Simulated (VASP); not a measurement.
# SnClF (P4/nmm) in VASP: single point with r2SCAN

Aim: the single point of SnClF with r2SCAN.

Program: VASP 6.6.1. These are calculated values, not measurements. Logs are shortened: lines on timing, memory, paths and dates and some standing lists are left out, and cuts for length are marked.

**1. The cell of the first run**

The structure is tetragonal, space group P4/nmm (No. 129). The conventional cell has a = 4.055 Å, b = 4.055 Å, c = 7.364 Å, α = 90.00°, β = 90.00°, γ = 90.00°. Sn (site symmetry 4mm) has 4 F at 2.52 Å and 5 Cl at 3.06 to 3.29 Å within 3.3 Å. Cl (site symmetry 4mm) has 6 Sn at 3.06 to 4.07 Å and 4 F at 3.28 Å and 8 Cl at 3.63 to 4.05 Å within 4.1 Å. F (site symmetry -4m2) has 4 Sn at 2.52 Å and 4 F at 2.87 Å and 4 Cl at 3.28 Å within 3.3 Å.

**2. Single point, r2SCAN**

POSCAR reads:

```
SnClF
1.0
    4.0549780000      0.0000000000      0.0000000000
    0.0000000000      4.0549780000      0.0000000000
    0.0000000000      0.0000000000      7.3638700000
Sn Cl F
2 2 2
Direct
    0.0000000000      0.5000000000      0.7963900000
    0.5000000000      0.0000000000      0.2036100000
    0.5000000000      0.0000000000      0.6506330000
    0.0000000000      0.5000000000      0.3493670000
    0.5000000000      0.5000000000      0.0000000000
    0.0000000000      0.0000000000      0.0000000000
```

INCAR.step1 reads:

```
SYSTEM = SnClF
ALGO = Normal ; EDIFF = 1E-4
ENCUT = 520 ; GGA = PE
ISMEAR = 0 ; LASPH = .TRUE.
LCHARG = .FALSE. ; LREAL = .FALSE.
LWAVE = .TRUE. ; NBANDS = 37
NELM = 60 ; PREC = Accurate
SIGMA = 0.01
```

INCAR.step2 reads:

```
SYSTEM = SnClF
ALGO = Normal ; EDIFF = 1E-6
ENCUT = 520 ; ISIF = 2
ISMEAR = 0 ; ISTART = 1
LASPH = .TRUE. ; LCHARG = .FALSE.
LMIXTAU = .TRUE. ; LREAL = .FALSE.
LWAVE = .FALSE. ; METAGGA = R2SCAN
NBANDS = 37 ; NELM = 60
PREC = Accurate ; SIGMA = 0.01
```

KPOINTS reads:

```
k-points
0
G
  3 3 2
  0 0 0
```

Potentials or basis: VASP PAW PBE potentials, release 64 (Sn_d, Cl, F).

Started as:

```sh
> cat potpaw_PBE.64/Sn_d/POTCAR potpaw_PBE.64/Cl/POTCAR potpaw_PBE.64/F/POTCAR > POTCAR
> cp INCAR.step1 INCAR
> mpirun -np 1 vasp_std > vasp.out
> cp INCAR.step2 INCAR
> mpirun -np 1 vasp_std > vasp.out
```

OUTCAR:

```text
SYSTEM = SnClF
   EDIFF = 1E-6
   ENCUT = 520
   ISIF = 2
   ISMEAR = 0
   ISTART = 1
   LASPH = .TRUE.
   LREAL = .FALSE.
   METAGGA = R2SCAN
   NELM = 60
   PREC = Accurate

 ion  position               nearest neighbor table
   1  0.000  0.500  0.796-   5 2.52   6 2.52   6 2.52   5 2.52   3 3.06   3 3.06   3 3.06   3 3.06

   2  0.500  0.000  0.204-   5 2.52   6 2.52   5 2.52   6 2.52   4 3.06   4 3.06   4 3.06   4 3.06

   3  0.500  0.000  0.651-   1 3.06   1 3.06   1 3.06   1 3.06
   4  0.000  0.500  0.349-   2 3.06   2 3.06   2 3.06   2 3.06
   5  0.500  0.500  0.000-   1 2.52   2 2.52   2 2.52   1 2.52
   6  0.000  0.000  0.000-   1 2.52   2 2.52   1 2.52   2 2.52

  LATTYP: Found a simple tetragonal cell.
 ALAT       =     4.0549780000
 C/A-ratio  =     1.8160073865

  Lattice vectors:

 A1 = (   4.0549780000,   0.0000000000,   0.0000000000)
 A2 = (   0.0000000000,   4.0549780000,   0.0000000000)
 A3 = (   0.0000000000,   0.0000000000,   7.3638700000)

Analysis of symmetry for initial positions (statically):
=====================================================================
 Subroutine PRICEL returns:
 Original cell was already a primitive cell.

 Routine SETGRP: Setting up the symmetry group for a
 simple tetragonal supercell.

 Subroutine GETGRP returns: Found 16 space group operations
 (whereof  8 operations were pure point group operations)
 out of a pool of 16 trial point group operations.

The static configuration has the point symmetry D_2d.
 The point group associated with its full space group is D_4h.

Analysis of symmetry for dynamics (positions and initial velocities):
=====================================================================
 Subroutine PRICEL returns:
 Original cell was already a primitive cell.

 Routine SETGRP: Setting up the symmetry group for a
 simple tetragonal supercell.

 Subroutine GETGRP returns: Found 16 space group operations
 (whereof  8 operations were pure point group operations)
 out of a pool of 16 trial point group operations.

The dynamic configuration has the point symmetry D_2d.
 The point group associated with its full space group is D_4h.

 Subroutine INISYM returns: Found 16 space group operations
 (whereof  8 operations are pure point group operations),
 and found     1 'primitive' translations

----------------------------------------------------------------------------------------

                                     Primitive cell

  volume of cell :     121.0830

  direct lattice vectors                    reciprocal lattice vectors
     4.054978000  0.000000000  0.000000000     0.246610462  0.000000000  0.000000000
     0.000000000  4.054978000  0.000000000     0.000000000  0.246610462  0.000000000
     0.000000000  0.000000000  7.363870000     0.000000000  0.000000000  0.135798160

  length of vectors
     4.054978000  4.054978000  7.363870000     0.246610462  0.246610462  0.135798160

  position of ions in fractional coordinates (direct lattice)
     0.000000000  0.500000000  0.796390000
     0.500000000  0.000000000  0.203610000
     0.500000000  0.000000000  0.650633000
     0.000000000  0.500000000  0.349367000
     0.500000000  0.500000000  0.000000000
     0.000000000  0.000000000  0.000000000

  ion indices of the primitive-cell ions
   primitive index   ion index
                 1           1
                 2           2
                 3           3
                 4           4
                 5           5
                 6           6

----------------------------------------------------------------------------------------

 KPOINTS: k-points

Automatic generation of k-mesh.
 Grid dimensions read from file:
 generate k-points for:    3    3    2

 Generating k-lattice:

  Cartesian coordinates                     Fractional coordinates (reciprocal lattice)
     0.082203487  0.000000000  0.000000000     0.333333333  0.000000000  0.000000000
     0.000000000  0.082203487  0.000000000     0.000000000  0.333333333  0.000000000
     0.000000000  0.000000000  0.067899080     0.000000000  0.000000000  0.500000000

  Length of vectors
     0.082203487  0.082203487  0.067899080

  Shift w.r.t. Gamma in fractional coordinates (k-lattice)
     0.000000000  0.000000000  0.000000000

 Subroutine IBZKPT returns following result:
 ===========================================

 Found      6 irreducible k-points:

 Following reciprocal coordinates:
            Coordinates               Weight
  0.000000  0.000000  0.000000      1.000000
  0.333333  0.000000  0.000000      4.000000
  0.333333  0.333333  0.000000      4.000000
  0.000000  0.000000  0.500000      1.000000
  0.333333  0.000000  0.500000      4.000000
  0.333333  0.333333  0.500000      4.000000
   k-points           NKPTS =      6   k-points in BZ     NKDIM =      6   number of bands    NBANDS=     37
   number of dos      NEDOS =    301   number of ions     NIONS =      6
   total plane-waves  NPLWV =  50400
   dimension x,y,z NGX =    30 NGY =   30 NGZ =   56
   dimension x,y,z NGXF=    60 NGYF=   60 NGZF=  112
   ions per type =               2   2   2
   NGX,Y,Z   is equivalent  to a cutoff of  12.30, 12.30, 12.64 a.u.
   NGXF,Y,Z  is equivalent  to a cutoff of  24.60, 24.60, 25.28 a.u.
 SYSTEM =  SnClF
   PREC   = accura    normal or accurate (medium, high low for compatibility)
   ISTART =      1    job   : 0-new  1-cont  2-samecut
   ICHARG =      0    charge: 1-file 2-atom 10-const
   ISPIN  =      1    spin polarized calculation?
   LNONCOLLINEAR =      F non collinear calculations
   LSORBIT =      F    spin-orbit coupling
   LASPH  =      T    aspherical Exc in radial PAW
   ENCUT  =  520.0 eV  38.22 Ry    6.18 a.u.   7.54  7.54 13.69*2*pi/ulx,y,z
   NELM   =     60;   NELMIN=  2; NELMDL=  0     # of ELM steps
   EDIFF  = 0.1E-05   stopping-criterion for ELM
   LREAL  =      F    real-space projection
   EDIFFG = 0.1E-04   stopping-criterion for IOM
   NSW    =      0    number of steps for IOM
   IBRION =     -1    ionic relax: 0-MD 1-quasi-New 2-CG
   NFREE  =      0    steps in history (QN), initial steepest desc. (CG)
   ISIF   =      2    stress and relaxation
   ISYM   =      2    0-nonsym 1-usesym 2-fastsym
   POTIM  = 0.5000    time-step for ionic-motion
   TEBEG  =    0.0;   TEEND  =   0.0 temperature during run
   PSTRESS=    0.0 pullay stress
   NELECT =      56.0000    total number of electrons
   NUPDOWN=      -1.0000    fix difference up-down
   EMIN   =  10.00;   EMAX   =-10.00  energy-range for DOS
   EFERMI =   0.00;   METHOD = LEGACY
   ISMEAR =     0;   SIGMA  =   0.01  broadening in eV -4-tet -1-fermi 0-gaus
   EFERMI_NEDOS =   21; number of points for ismear=-14 and -15
   IALGO  =     38    algorithm
   IMIX   =      4    mixing-type and parameters
     AMIX     =   0.40;   BMIX     =  1.00
     AMIX_MAG =   1.60;   BMIX_MAG =  1.00
  volume/ion in A,a.u.               =      20.18       136.18
  Fermi-wavevector in a.u.,A,eV,Ry     =   1.266027  2.392445 21.807766  1.602826
  Thomas-Fermi vector in A             =   2.399250
   LORBIT       =      0    0 simple, 1 ext, 2 COOP (PROOUT), +10 PAW based schemes
   METAGGA = R2SCAN    functional components
   LHFCALC =     F    Hartree Fock is set to
   AEXX    =    0.0000 exact exchange contribution
   IVDW    =     0    specifies the selected vdW correction
   LEPSILON=     F    determine dielectric tensor
   LRPA    =     F    only Hartree local field effects (RPA)
 non-spin polarized calculation
 Gauss-broadening in eV      SIGMA  =   0.01
  energy-cutoff  :      520.00
  volume of cell :      121.08
 maximum number of plane-waves:      3315
 NGX is ok and might be reduce to    30
   NGX = 15   NGY = 15   NGZ = 27

 number of electron      55.9999998 magnetization

 Free energy of the ion-electron system (eV)
  ---------------------------------------------------
  ext. energy  EPLUGINS =         0.00000000
  ---------------------------------------------------
  free energy    TOTEN  =       -78.17676260 eV

  energy without entropy =      -78.17676260  energy(sigma->0) =      -78.17676260

 E-fermi :   3.1649     XC(G=0): -10.1276

 val. band max:        3.1084855973   @ k =   0.3333   0.0000   0.5000
 cond. band min:       6.1024186028   @ k =   0.0000   0.0000   0.5000
 fundamental gap:      2.9939330055
 Fermi energy:         3.1648541396

 k-point     1 :       0.0000    0.0000    0.0000
  band No.  band energies     occupation
      1     -20.6531      2.00000
      2     -20.2563      2.00000
      3     -17.8853      2.00000
      4     -17.8835      2.00000
      5     -17.8767      2.00000
      6     -17.8752      2.00000
[... 29 lines left out ...]
     36      12.4686      0.00000
     37      13.2337      0.00000

 k-point     2 :       0.3333    0.0000    0.0000
  band No.  band energies     occupation
      1     -20.5571      2.00000
      2     -20.3594      2.00000
      3     -17.8821      2.00000
      4     -17.8805      2.00000
      5     -17.8723      2.00000
      6     -17.8686      2.00000
[... 29 lines left out ...]
     36      13.1549      0.00000
     37      13.7349      0.00000

 k-point     3 :       0.3333    0.3333    0.0000
  band No.  band energies     occupation
      1     -20.5093      2.00000
      2     -20.4110      2.00000
      3     -17.8771      2.00000
      4     -17.8754      2.00000
      5     -17.8667      2.00000
      6     -17.8663      2.00000
[... 29 lines left out ...]
     36      13.0152      0.00000
     37      13.8272      0.00000

 k-point     4 :       0.0000    0.0000    0.5000
  band No.  band energies     occupation
      1     -20.6528      2.00000
      2     -20.2558      2.00000
      3     -17.8854      2.00000
      4     -17.8819      2.00000
      5     -17.8781      2.00000
      6     -17.8746      2.00000
[... 29 lines left out ...]
     36      11.9133      0.00000
     37      14.5988      0.00000

 k-point     5 :       0.3333    0.0000    0.5000
  band No.  band energies     occupation
      1     -20.5571      2.00000
      2     -20.3595      2.00000
      3     -17.8828      2.00000
      4     -17.8814      2.00000
      5     -17.8723      2.00000
      6     -17.8682      2.00000
[... 29 lines left out ...]
     36      14.0009      0.00000
     37      14.2031      0.00000

 k-point     6 :       0.3333    0.3333    0.5000
  band No.  band energies     occupation
      1     -20.5092      2.00000
      2     -20.4110      2.00000
      3     -17.8758      2.00000
      4     -17.8737      2.00000
      5     -17.8684      2.00000
      6     -17.8684      2.00000
[... 29 lines left out ...]
     36      13.0782      0.00000
     37      14.9182      0.00000

------------------------ aborting loop because EDIFF is reached ----------------------------------------

  FORCE on cell =-STRESS in cart. coord.  units (eV):
  Direction    XX          YY          ZZ          XY          YZ          ZX
  --------------------------------------------------------------------------------------
  -------------------------------------------------------------------------------------
  Total       -1.7221458     -1.7221458     -1.4579158      0.0000000      0.0000000      0.0000000
  in kB      -22.7875361    -22.7875361    -19.2912294      0.0000000      0.0000000      0.0000000
  external PRESSURE =     -21.6221005 kB  Pullay stress =       0.0000000 kB

 VOLUME and BASIS-vectors are now :
 -----------------------------------------------------------------------------
  energy-cutoff  :      520.00
  volume of cell :      121.08
      direct lattice vectors                 reciprocal lattice vectors
     4.054978000  0.000000000  0.000000000     0.246610462  0.000000000  0.000000000
     0.000000000  4.054978000  0.000000000     0.000000000  0.246610462  0.000000000
     0.000000000  0.000000000  7.363870000     0.000000000  0.000000000  0.135798160

 POSITION                                       TOTAL-FORCE (eV/Angst)
 -----------------------------------------------------------------------------------
      0.00000      2.02749      5.86451        -0.000000      0.000000      0.225157
      2.02749      0.00000      1.49936         0.000000      0.000000     -0.225157
      2.02749      0.00000      4.79118         0.000000      0.000000      0.162314
      0.00000      2.02749      2.57269        -0.000000      0.000000     -0.162314
      2.02749      2.02749      0.00000        -0.000000     -0.000000      0.000000
      0.00000      0.00000      0.00000        -0.000000      0.000000      0.000000
 -----------------------------------------------------------------------------------
    total drift:                                0.000000      0.000000      0.000000

  FREE ENERGIE OF THE ION-ELECTRON SYSTEM (eV)
  ---------------------------------------------------
  free  energy   TOTEN  =       -78.1767626027 eV

  energy  without entropy=      -78.1767626027  energy(sigma->0) =      -78.17676260
```

It took 2.5 min on 1 thread of AMD EPYC 7R43 (Zen 3), shared host; peak memory 0.2 GiB.

Results:

```
Free energy            : -78.1768 eV
Pressure               : -2.2 GPa
Largest force          : 0.225 eV/Å
Band gap on the k mesh : 2.99 eV (least direct gap 3.25 eV)
```

Forces in eV/Å, atoms in the order of the input:
```
Sn   0.000  0.000  0.225
Sn   0.000  0.000 -0.225
Cl   0.000  0.000  0.162
Cl   0.000  0.000 -0.162
F    0.000  0.000  0.000
F    0.000  0.000  0.000
```

Caveat: the k points lie up to 0.52 Å⁻¹ apart; the PAW data sets were made with another functional, which shifts forces and pressure a little; spin-orbit coupling is left out, which moves the levels of the heavy elements; an odd mesh through Γ misses points on the zone boundary, where band edges can lie.
